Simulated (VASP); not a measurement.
# SiC2N4 (Pn-3m) in VASP: notebook

SiC2N4 is run at these levels: PBEsol; tasks: single point, relaxation of the atoms.

Everything below comes from runs of VASP 6.6.1. Logs are shortened: lines on timing, memory, paths and dates and some standing lists are left out, and cuts for length are marked.

### 1 The cell of the first run

The structure is cubic, space group Pn-3m (No. 224). Conventional cell: a = 6.669 Å, b = 6.669 Å, c = 6.669 Å, α = 90.00°, β = 90.00°, γ = 90.00°. Within 2.2 Å of Si (site symmetry -43m) lie 4 N at 1.68 Å. C (site symmetry -3m) has 2 N at 1.21 Å within 1.6 Å. N (site symmetry 3m) has 1 C at 1.21 Å within 1.6 Å.

### 2 Single point, PBEsol

INCAR reads:

```
SYSTEM = SiC2N4
ALGO = Normal ; EDIFF = 1E-6
ENCUT = 520 ; GGA = PS
ISIF = 2 ; ISMEAR = 0
LASPH = .True. ; LCHARG = .False.
LREAL = .False. ; LWAVE = .False.
NBANDS = 45 ; NELM = 60
PREC = Accurate ; SIGMA = 0.02
```

KPOINTS reads:

```
k-points
0
Gamma
  4 4 4
  0 0 0
```

POSCAR reads:

```
SiC2N4
1.0
    6.6690364387      0.0000000000      0.0000000000
    0.0000000000      6.6690364387      0.0000000000
    0.0000000000      0.0000000000      6.6690364387
Si C N
2 4 8
Direct
    0.5000000000      0.5000000000      0.5000000000
    0.0000000000      0.0000000000      0.0000000000
    0.7500000000      0.2500000000      0.2500000000
    0.2500000000      0.2500000000      0.7500000000
    0.7500000000      0.7500000000      0.7500000000
    0.2500000000      0.7500000000      0.2500000000
    0.1455236464      0.8544763536      0.1455236464
    0.6455236464      0.6455236464      0.6455236464
    0.8544763536      0.8544763536      0.8544763536
    0.3544763536      0.6455236464      0.3544763536
    0.3544763536      0.3544763536      0.6455236464
    0.6455236464      0.3544763536      0.3544763536
    0.1455236464      0.1455236464      0.8544763536
    0.8544763536      0.1455236464      0.1455236464
```

Potentials or basis: VASP PAW PBE potentials, release 64 (Si, C, N).

On the command line:

```sh
$ cat potpaw_PBE.64/Si/POTCAR potpaw_PBE.64/C/POTCAR potpaw_PBE.64/N/POTCAR > POTCAR
$ mpirun -np 1 vasp_std > vasp.out
```

OUTCAR:

```text
SYSTEM = SiC2N4
   EDIFF = 1E-6
   ENCUT = 520
   GGA = PS
   ISIF = 2
   ISMEAR = 0
   LASPH = .True.
   LREAL = .False.
   NELM = 60
   PREC = Accurate

 ion  position               nearest neighbor table
   1  0.500  0.500  0.500-   8 1.68  10 1.68  11 1.68  12 1.68
   2  0.000  0.000  0.000-   7 1.68   9 1.68  13 1.68  14 1.68
   3  0.750  0.250  0.250-  12 1.21  14 1.21
   4  0.250  0.250  0.750-  11 1.21  13 1.21
   5  0.750  0.750  0.750-   8 1.21   9 1.21
   6  0.250  0.750  0.250-   7 1.21  10 1.21
   7  0.146  0.854  0.146-   6 1.21   2 1.68
   8  0.646  0.646  0.646-   5 1.21   1 1.68
   9  0.854  0.854  0.854-   5 1.21   2 1.68
  10  0.354  0.646  0.354-   6 1.21   1 1.68
  11  0.354  0.354  0.646-   4 1.21   1 1.68
  12  0.646  0.354  0.354-   3 1.21   1 1.68
  13  0.146  0.146  0.854-   4 1.21   2 1.68
  14  0.854  0.146  0.146-   3 1.21   2 1.68

  LATTYP: Found a simple cubic cell.
 ALAT       =     6.6690364387

  Lattice vectors:

 A1 = (   6.6690364387,   0.0000000000,   0.0000000000)
 A2 = (   0.0000000000,   6.6690364387,   0.0000000000)
 A3 = (   0.0000000000,   0.0000000000,   6.6690364387)

Analysis of symmetry for initial positions (statically):
=====================================================================
 Subroutine PRICEL returns:
 Original cell was already a primitive cell.

 Routine SETGRP: Setting up the symmetry group for a
 simple cubic supercell.

 Subroutine GETGRP returns: Found 48 space group operations
 (whereof 24 operations were pure point group operations)
 out of a pool of 48 trial point group operations.

The static configuration has the point symmetry T_d .
 The point group associated with its full space group is O_h .

Analysis of symmetry for dynamics (positions and initial velocities):
=====================================================================
 Subroutine PRICEL returns:
 Original cell was already a primitive cell.

 Routine SETGRP: Setting up the symmetry group for a
 simple cubic supercell.

 Subroutine GETGRP returns: Found 48 space group operations
 (whereof 24 operations were pure point group operations)
 out of a pool of 48 trial point group operations.

The dynamic configuration has the point symmetry T_d .
 The point group associated with its full space group is O_h .

 Subroutine INISYM returns: Found 48 space group operations
 (whereof 24 operations are pure point group operations),
 and found     1 'primitive' translations

----------------------------------------------------------------------------------------

                                     Primitive cell

  volume of cell :     296.6124

  direct lattice vectors                    reciprocal lattice vectors
     6.669036439  0.000000000  0.000000000     0.149946699  0.000000000  0.000000000
     0.000000000  6.669036439  0.000000000     0.000000000  0.149946699  0.000000000
     0.000000000  0.000000000  6.669036439     0.000000000  0.000000000  0.149946699

  length of vectors
     6.669036439  6.669036439  6.669036439     0.149946699  0.149946699  0.149946699

  position of ions in fractional coordinates (direct lattice)
     0.500000000  0.500000000  0.500000000
     0.000000000  0.000000000  0.000000000
     0.750000000  0.250000000  0.250000000
     0.250000000  0.250000000  0.750000000
     0.750000000  0.750000000  0.750000000
     0.250000000  0.750000000  0.250000000
     0.145523646  0.854476354  0.145523646
     0.645523646  0.645523646  0.645523646
     0.854476354  0.854476354  0.854476354
     0.354476354  0.645523646  0.354476354
     0.354476354  0.354476354  0.645523646
     0.645523646  0.354476354  0.354476354
     0.145523646  0.145523646  0.854476354
     0.854476354  0.145523646  0.145523646

  ion indices of the primitive-cell ions
   primitive index   ion index
                 1           1
                 2           2
                 3           3
                 4           4
                 5           5
                 6           6
                 7           7
                 8           8
                 9           9
                10          10
                11          11
                12          12
                13          13
                14          14

----------------------------------------------------------------------------------------

 KPOINTS: k-points

Automatic generation of k-mesh.
 Grid dimensions read from file:
 generate k-points for:    4    4    4

 Generating k-lattice:

  Cartesian coordinates                     Fractional coordinates (reciprocal lattice)
     0.037486675  0.000000000  0.000000000     0.250000000  0.000000000  0.000000000
     0.000000000  0.037486675  0.000000000     0.000000000  0.250000000  0.000000000
     0.000000000  0.000000000  0.037486675     0.000000000  0.000000000  0.250000000

  Length of vectors
     0.037486675  0.037486675  0.037486675

  Shift w.r.t. Gamma in fractional coordinates (k-lattice)
     0.000000000  0.000000000  0.000000000

 Subroutine IBZKPT returns following result:
 ===========================================

 Found     10 irreducible k-points:

 Following reciprocal coordinates:
            Coordinates               Weight
  0.000000  0.000000  0.000000      1.000000
  0.250000  0.000000  0.000000      6.000000
  0.500000  0.000000  0.000000      3.000000
  0.250000  0.250000  0.000000     12.000000
  0.500000  0.250000  0.000000     12.000000
  0.500000  0.500000  0.000000      3.000000
  0.250000  0.250000  0.250000      8.000000
  0.500000  0.250000  0.250000     12.000000
  0.500000  0.500000  0.250000      6.000000
  0.500000  0.500000  0.500000      1.000000
   k-points           NKPTS =     10   k-points in BZ     NKDIM =     10   number of bands    NBANDS=     45
   number of dos      NEDOS =    301   number of ions     NIONS =     14
   total plane-waves  NPLWV = 125000
   dimension x,y,z NGX =    50 NGY =   50 NGZ =   50
   dimension x,y,z NGXF=   100 NGYF=  100 NGZF=  100
   ions per type =               2   4   8
   NGX,Y,Z   is equivalent  to a cutoff of  12.46, 12.46, 12.46 a.u.
   NGXF,Y,Z  is equivalent  to a cutoff of  24.93, 24.93, 24.93 a.u.
 SYSTEM =  SiC2N4
   PREC   = accura    normal or accurate (medium, high low for compatibility)
   ISTART =      0    job   : 0-new  1-cont  2-samecut
   ICHARG =      2    charge: 1-file 2-atom 10-const
   ISPIN  =      1    spin polarized calculation?
   LNONCOLLINEAR =      F non collinear calculations
   LSORBIT =      F    spin-orbit coupling
   LASPH  =      T    aspherical Exc in radial PAW
   ENCUT  =  520.0 eV  38.22 Ry    6.18 a.u.  12.40 12.40 12.40*2*pi/ulx,y,z
   NELM   =     60;   NELMIN=  2; NELMDL= -5     # of ELM steps
   EDIFF  = 0.1E-05   stopping-criterion for ELM
   LREAL  =      F    real-space projection
   EDIFFG = 0.1E-04   stopping-criterion for IOM
   NSW    =      0    number of steps for IOM
   IBRION =     -1    ionic relax: 0-MD 1-quasi-New 2-CG
   NFREE  =      0    steps in history (QN), initial steepest desc. (CG)
   ISIF   =      2    stress and relaxation
   ISYM   =      2    0-nonsym 1-usesym 2-fastsym
   POTIM  = 0.5000    time-step for ionic-motion
   TEBEG  =    0.0;   TEEND  =   0.0 temperature during run
   PSTRESS=    0.0 pullay stress
   NELECT =      64.0000    total number of electrons
   NUPDOWN=      -1.0000    fix difference up-down
   EMIN   =  10.00;   EMAX   =-10.00  energy-range for DOS
   EFERMI =   0.00;   METHOD = LEGACY
   ISMEAR =     0;   SIGMA  =   0.02  broadening in eV -4-tet -1-fermi 0-gaus
   EFERMI_NEDOS =   21; number of points for ismear=-14 and -15
   IALGO  =     38    algorithm
   IMIX   =      4    mixing-type and parameters
     AMIX     =   0.40;   BMIX     =  1.00
     AMIX_MAG =   1.60;   BMIX_MAG =  1.00
  volume/ion in A,a.u.               =      21.19       142.97
  Fermi-wavevector in a.u.,A,eV,Ry     =   0.981910  1.855541 13.118023  0.964147
  Thomas-Fermi vector in A             =   2.112953
   LORBIT       =      0    0 simple, 1 ext, 2 COOP (PROOUT), +10 PAW based schemes
   GGA     = PS    functional components
   LHFCALC =     F    Hartree Fock is set to
   AEXX    =    0.0000 exact exchange contribution
   IVDW    =     0    specifies the selected vdW correction
   LEPSILON=     F    determine dielectric tensor
   LRPA    =     F    only Hartree local field effects (RPA)
 non-spin polarized calculation
 Gauss-broadening in eV      SIGMA  =   0.02
  energy-cutoff  :      520.00
  volume of cell :      296.61
 maximum number of plane-waves:      8025
 NGX is ok and might be reduce to    50
   NGX = 25   NGY = 25   NGZ = 25

 number of electron      64.0000029 magnetization

 Free energy of the ion-electron system (eV)
  ---------------------------------------------------
  ext. energy  EPLUGINS =         0.00000000
  ---------------------------------------------------
  free energy    TOTEN  =      -121.75679462 eV

  energy without entropy =     -121.75679462  energy(sigma->0) =     -121.75679462

 E-fermi :  -1.6097     XC(G=0):  -6.3533

 val. band max:       -1.7574622601   @ k =   0.0000   0.0000   0.0000
 cond. band min:       2.4677724844   @ k =   0.2500   0.2500   0.2500
 fundamental gap:      4.2252347445
 Fermi energy:        -1.6097453318

 k-point     1 :       0.0000    0.0000    0.0000
  band No.  band energies     occupation
      1     -20.0186      2.00000
      2     -19.6161      2.00000
      3     -19.6161      2.00000
      4     -19.6161      2.00000
      5     -18.5934      2.00000
      6     -17.8327      2.00000
[... 36 lines left out ...]
     43       5.8978      0.00000
     44       5.8978      0.00000
[... 381 lines left out ...]
      3     -19.6203      2.00000
      4     -19.6203      2.00000
      5     -18.5967      2.00000
      6     -17.8325      2.00000
[... 36 lines left out ...]
     43       5.7496      0.00000
     44       5.7553      0.00000
 [bands above 44 left out]

------------------------ aborting loop because EDIFF is reached ----------------------------------------

  FORCE on cell =-STRESS in cart. coord.  units (eV):
  Direction    XX          YY          ZZ          XY          YZ          ZX
  --------------------------------------------------------------------------------------
  -------------------------------------------------------------------------------------
  Total        0.2547686      0.2547686      0.2547686      0.0000000      0.0000000     -0.0000000
  in kB        1.3761543      1.3761543      1.3761543      0.0000000      0.0000000     -0.0000000
  external PRESSURE =       1.3761543 kB  Pullay stress =       0.0000000 kB

 VOLUME and BASIS-vectors are now :
 -----------------------------------------------------------------------------
  energy-cutoff  :      520.00
  volume of cell :      296.61
      direct lattice vectors                 reciprocal lattice vectors
     6.669036439  0.000000000  0.000000000     0.149946699  0.000000000  0.000000000
     0.000000000  6.669036439  0.000000000     0.000000000  0.149946699  0.000000000
     0.000000000  0.000000000  6.669036439     0.000000000  0.000000000  0.149946699

 POSITION                                       TOTAL-FORCE (eV/Angst)
 -----------------------------------------------------------------------------------
      3.33452      3.33452      3.33452         0.000000      0.000000     -0.000000
      0.00000      0.00000      0.00000         0.000000     -0.000000      0.000000
      5.00178      1.66726      1.66726         0.000000     -0.000000     -0.000000
      1.66726      1.66726      5.00178         0.000000      0.000000      0.000000
      5.00178      5.00178      5.00178         0.000000      0.000000      0.000000
      1.66726      5.00178      1.66726         0.000000      0.000000      0.000000
      0.97050      5.69853      0.97050        -0.079513      0.079513     -0.079513
      4.30502      4.30502      4.30502        -0.079513     -0.079513     -0.079513
      5.69853      5.69853      5.69853         0.079513      0.079513      0.079513
      2.36402      4.30502      2.36402         0.079513     -0.079513      0.079513
      2.36402      2.36402      4.30502         0.079513      0.079513     -0.079513
      4.30502      2.36402      2.36402        -0.079513      0.079513      0.079513
      0.97050      0.97050      5.69853        -0.079513     -0.079513      0.079513
      5.69853      0.97050      0.97050         0.079513     -0.079513     -0.079513
 -----------------------------------------------------------------------------------
    total drift:                               -0.000000     -0.000000      0.000000

  FREE ENERGIE OF THE ION-ELECTRON SYSTEM (eV)
  ---------------------------------------------------
  free  energy   TOTEN  =      -121.7567946208 eV

  energy  without entropy=     -121.7567946208  energy(sigma->0) =     -121.75679462
```

Wall time 90 s (1 thread of AMD EPYC 9R45 (Zen 5), shared host); peak memory 0.36 GiB.

Results:

```
Free energy            : -121.7568 eV
Pressure               : 0.1 GPa
Largest force          : 0.138 eV/Å
Band gap on the k mesh : 4.23 eV (least direct gap 4.24 eV)
```

Forces in eV/Å, atoms in the order of the input:
```
Si   0.000  0.000  0.000
Si   0.000  0.000  0.000
C    0.000  0.000  0.000
C    0.000  0.000  0.000
C    0.000  0.000  0.000
C    0.000  0.000  0.000
N   -0.080  0.080 -0.080
N   -0.080 -0.080 -0.080
N    0.080  0.080  0.080
N    0.080 -0.080  0.080
N    0.080  0.080 -0.080
N   -0.080  0.080  0.080
N   -0.080 -0.080  0.080
N    0.080 -0.080 -0.080
```

Levels at points of the mesh, in eV from the valence-band top:
```tsv
k point	band 28	band 29	band 30	band 31	band 32	band 33	band 34	band 35	band 36	band 37
(0.00, 0.00, 0.00)	-1.53	-1.53	0.00	0.00	0.00	4.38	4.38	4.38	4.59	5.40
(0.50, 0.00, 0.00)	-1.28	-0.78	-0.78	-0.49	-0.49	4.72	4.72	4.98	4.98	5.72
(0.50, 0.50, 0.00)	-1.23	-0.81	-0.81	-0.50	-0.50	4.78	4.78	4.88	4.88	6.46
(0.50, 0.50, 0.50)	-1.54	-1.54	-0.02	-0.02	-0.02	4.28	4.28	4.28	5.41	5.41
```

Caveat: the PAW data sets were made with another functional, which shifts forces and pressure a little. A k mesh can miss the band edges.

### 3 Single point, PBEsol

INCAR reads:

```
PREC     = Accurate       # precision mode
ENCUT    = 520            # plane-wave cutoff, eV
EDIFF    = 1E-6           # SCF threshold, eV
ISMEAR   = 0              # smearing method
SIGMA    = 0.02           # smearing width, eV
LREAL    = F              # projectors in reciprocal space
LASPH    = T              # aspherical terms in the spheres
NELM     = 80             # most SCF steps
ALGO     = Normal         # electronic algorithm
ISIF     = 2              # what is computed and relaxed
LWAVE    = F              # write WAVECAR
LCHARG   = F              # write CHGCAR
GGA      = PS             # functional
NBANDS   = 45             # bands
```

KPOINTS reads:

```
regular mesh
0
Gamma
  4 4 4
```

POSCAR is that of step 2.

Potentials or basis: VASP PAW PBE potentials, release 64 (Si, C, N).

On the command line:

```sh
$ cat potpaw_PBE.64/Si/POTCAR potpaw_PBE.64/C/POTCAR potpaw_PBE.64/N/POTCAR > POTCAR
$ mpirun -np 1 vasp_std > vasp.out
```

Run time: 86 s. Hardware: 1 thread of AMD EPYC 9R45 (Zen 5), shared host; peak memory 0.36 GiB.

Results (log left out):

* Free energy: -121.7568 eV
* Pressure: 0.1 GPa
* Largest force: 0.138 eV/Å
* Band gap on the k mesh: 4.23 eV (least direct gap 4.24 eV)

Forces on the atoms (eV/Å):
```
Si   0.000  0.000  0.000
Si   0.000  0.000  0.000
C    0.000  0.000  0.000
C    0.000  0.000  0.000
C    0.000  0.000  0.000
C    0.000  0.000  0.000
N   -0.080  0.080 -0.080
N   -0.080 -0.080 -0.080
N    0.080  0.080  0.080
N    0.080 -0.080  0.080
N    0.080  0.080 -0.080
N   -0.080  0.080  0.080
N   -0.080 -0.080  0.080
N    0.080 -0.080 -0.080
```

Levels at points of the mesh, in eV from the valence-band top:
```csv
k point,band 30,band 31,band 32,band 33,band 34,band 35
"(0.00, 0.00, 0.00)",0.00,0.00,0.00,4.38,4.38,4.38
"(0.50, 0.00, 0.00)",-0.78,-0.49,-0.49,4.72,4.72,4.98
"(0.50, 0.50, 0.00)",-0.81,-0.50,-0.50,4.78,4.78,4.88
"(0.50, 0.50, 0.50)",-0.02,-0.02,-0.02,4.28,4.28,4.28
```

Caveat: the PAW data sets were made with another functional, which shifts forces and pressure a little.

### 4 Single point, PBEsol

This run uses another cell than the first one, of 21.33 Å³/atom.

INCAR, as its differences from that of step 3:

```diff
@@ -7,3 +7,3 @@
 LASPH    = T              # aspherical terms in the spheres
-NELM     = 80             # most SCF steps
+NELM     = 60             # most SCF steps
 ALGO     = Normal         # electronic algorithm
```

KPOINTS reads:

```
Automatic mesh
0
Gamma
  4 4 4
```

POSCAR reads:

```
SiC2N4
1.0
    6.6843780000      0.0000000000      0.0000000000
    0.0000000000      6.6843780000      0.0000000000
    0.0000000000      0.0000000000      6.6843780000
Si C N
2 4 8
Direct
    0.5000000000      0.5000000000      0.5000000000
    0.0000000000      0.0000000000      0.0000000000
    0.7500000000      0.2500000000      0.2500000000
    0.2500000000      0.2500000000      0.7500000000
    0.7500000000      0.7500000000      0.7500000000
    0.2500000000      0.7500000000      0.2500000000
    0.1455410000      0.8544590000      0.1455410000
    0.6455410000      0.6455410000      0.6455410000
    0.8544590000      0.8544590000      0.8544590000
    0.3544590000      0.6455410000      0.3544590000
    0.3544590000      0.3544590000      0.6455410000
    0.6455410000      0.3544590000      0.3544590000
    0.1455410000      0.1455410000      0.8544590000
    0.8544590000      0.1455410000      0.1455410000
```

On the command line:

```sh
$ cat potpaw_PBE.64/Si/POTCAR potpaw_PBE.64/C/POTCAR potpaw_PBE.64/N/POTCAR > POTCAR
$ mpirun -np 1 vasp_std > vasp.out
```

Wall time 87 s (1 thread of AMD EPYC 9R45 (Zen 5), shared host); peak memory 0.36 GiB.

The run converged. Its results:

```
Free energy            : -121.7544 eV
Pressure               : -0.7 GPa
Largest force          : 0.025 eV/Å
Band gap on the k mesh : 4.21 eV (least direct gap 4.22 eV)
```

Forces on the atoms (eV/Å):
```
Si   0.000  0.000  0.000
Si   0.000  0.000  0.000
C    0.000  0.000  0.000
C    0.000  0.000  0.000
C    0.000  0.000  0.000
C    0.000  0.000  0.000
N   -0.014  0.014 -0.014
N   -0.014 -0.014 -0.014
N    0.014  0.014  0.014
N    0.014 -0.014  0.014
N    0.014  0.014 -0.014
N   -0.014  0.014  0.014
N   -0.014 -0.014  0.014
N    0.014 -0.014 -0.014
```

Levels at points of the mesh, in eV from the valence-band top:
```tsv
k point	band 30	band 31	band 32	band 33	band 34	band 35
(0.00, 0.00, 0.00)	0.00	0.00	0.00	4.36	4.36	4.36
(0.50, 0.00, 0.00)	-0.77	-0.48	-0.48	4.71	4.71	4.95
(0.50, 0.50, 0.00)	-0.80	-0.50	-0.50	4.76	4.76	4.85
(0.50, 0.50, 0.50)	-0.02	-0.02	-0.02	4.26	4.26	4.26
```

Caveat: the PAW data sets were made with another functional, which shifts forces and pressure a little.

(Continued in part 2 of 2.)
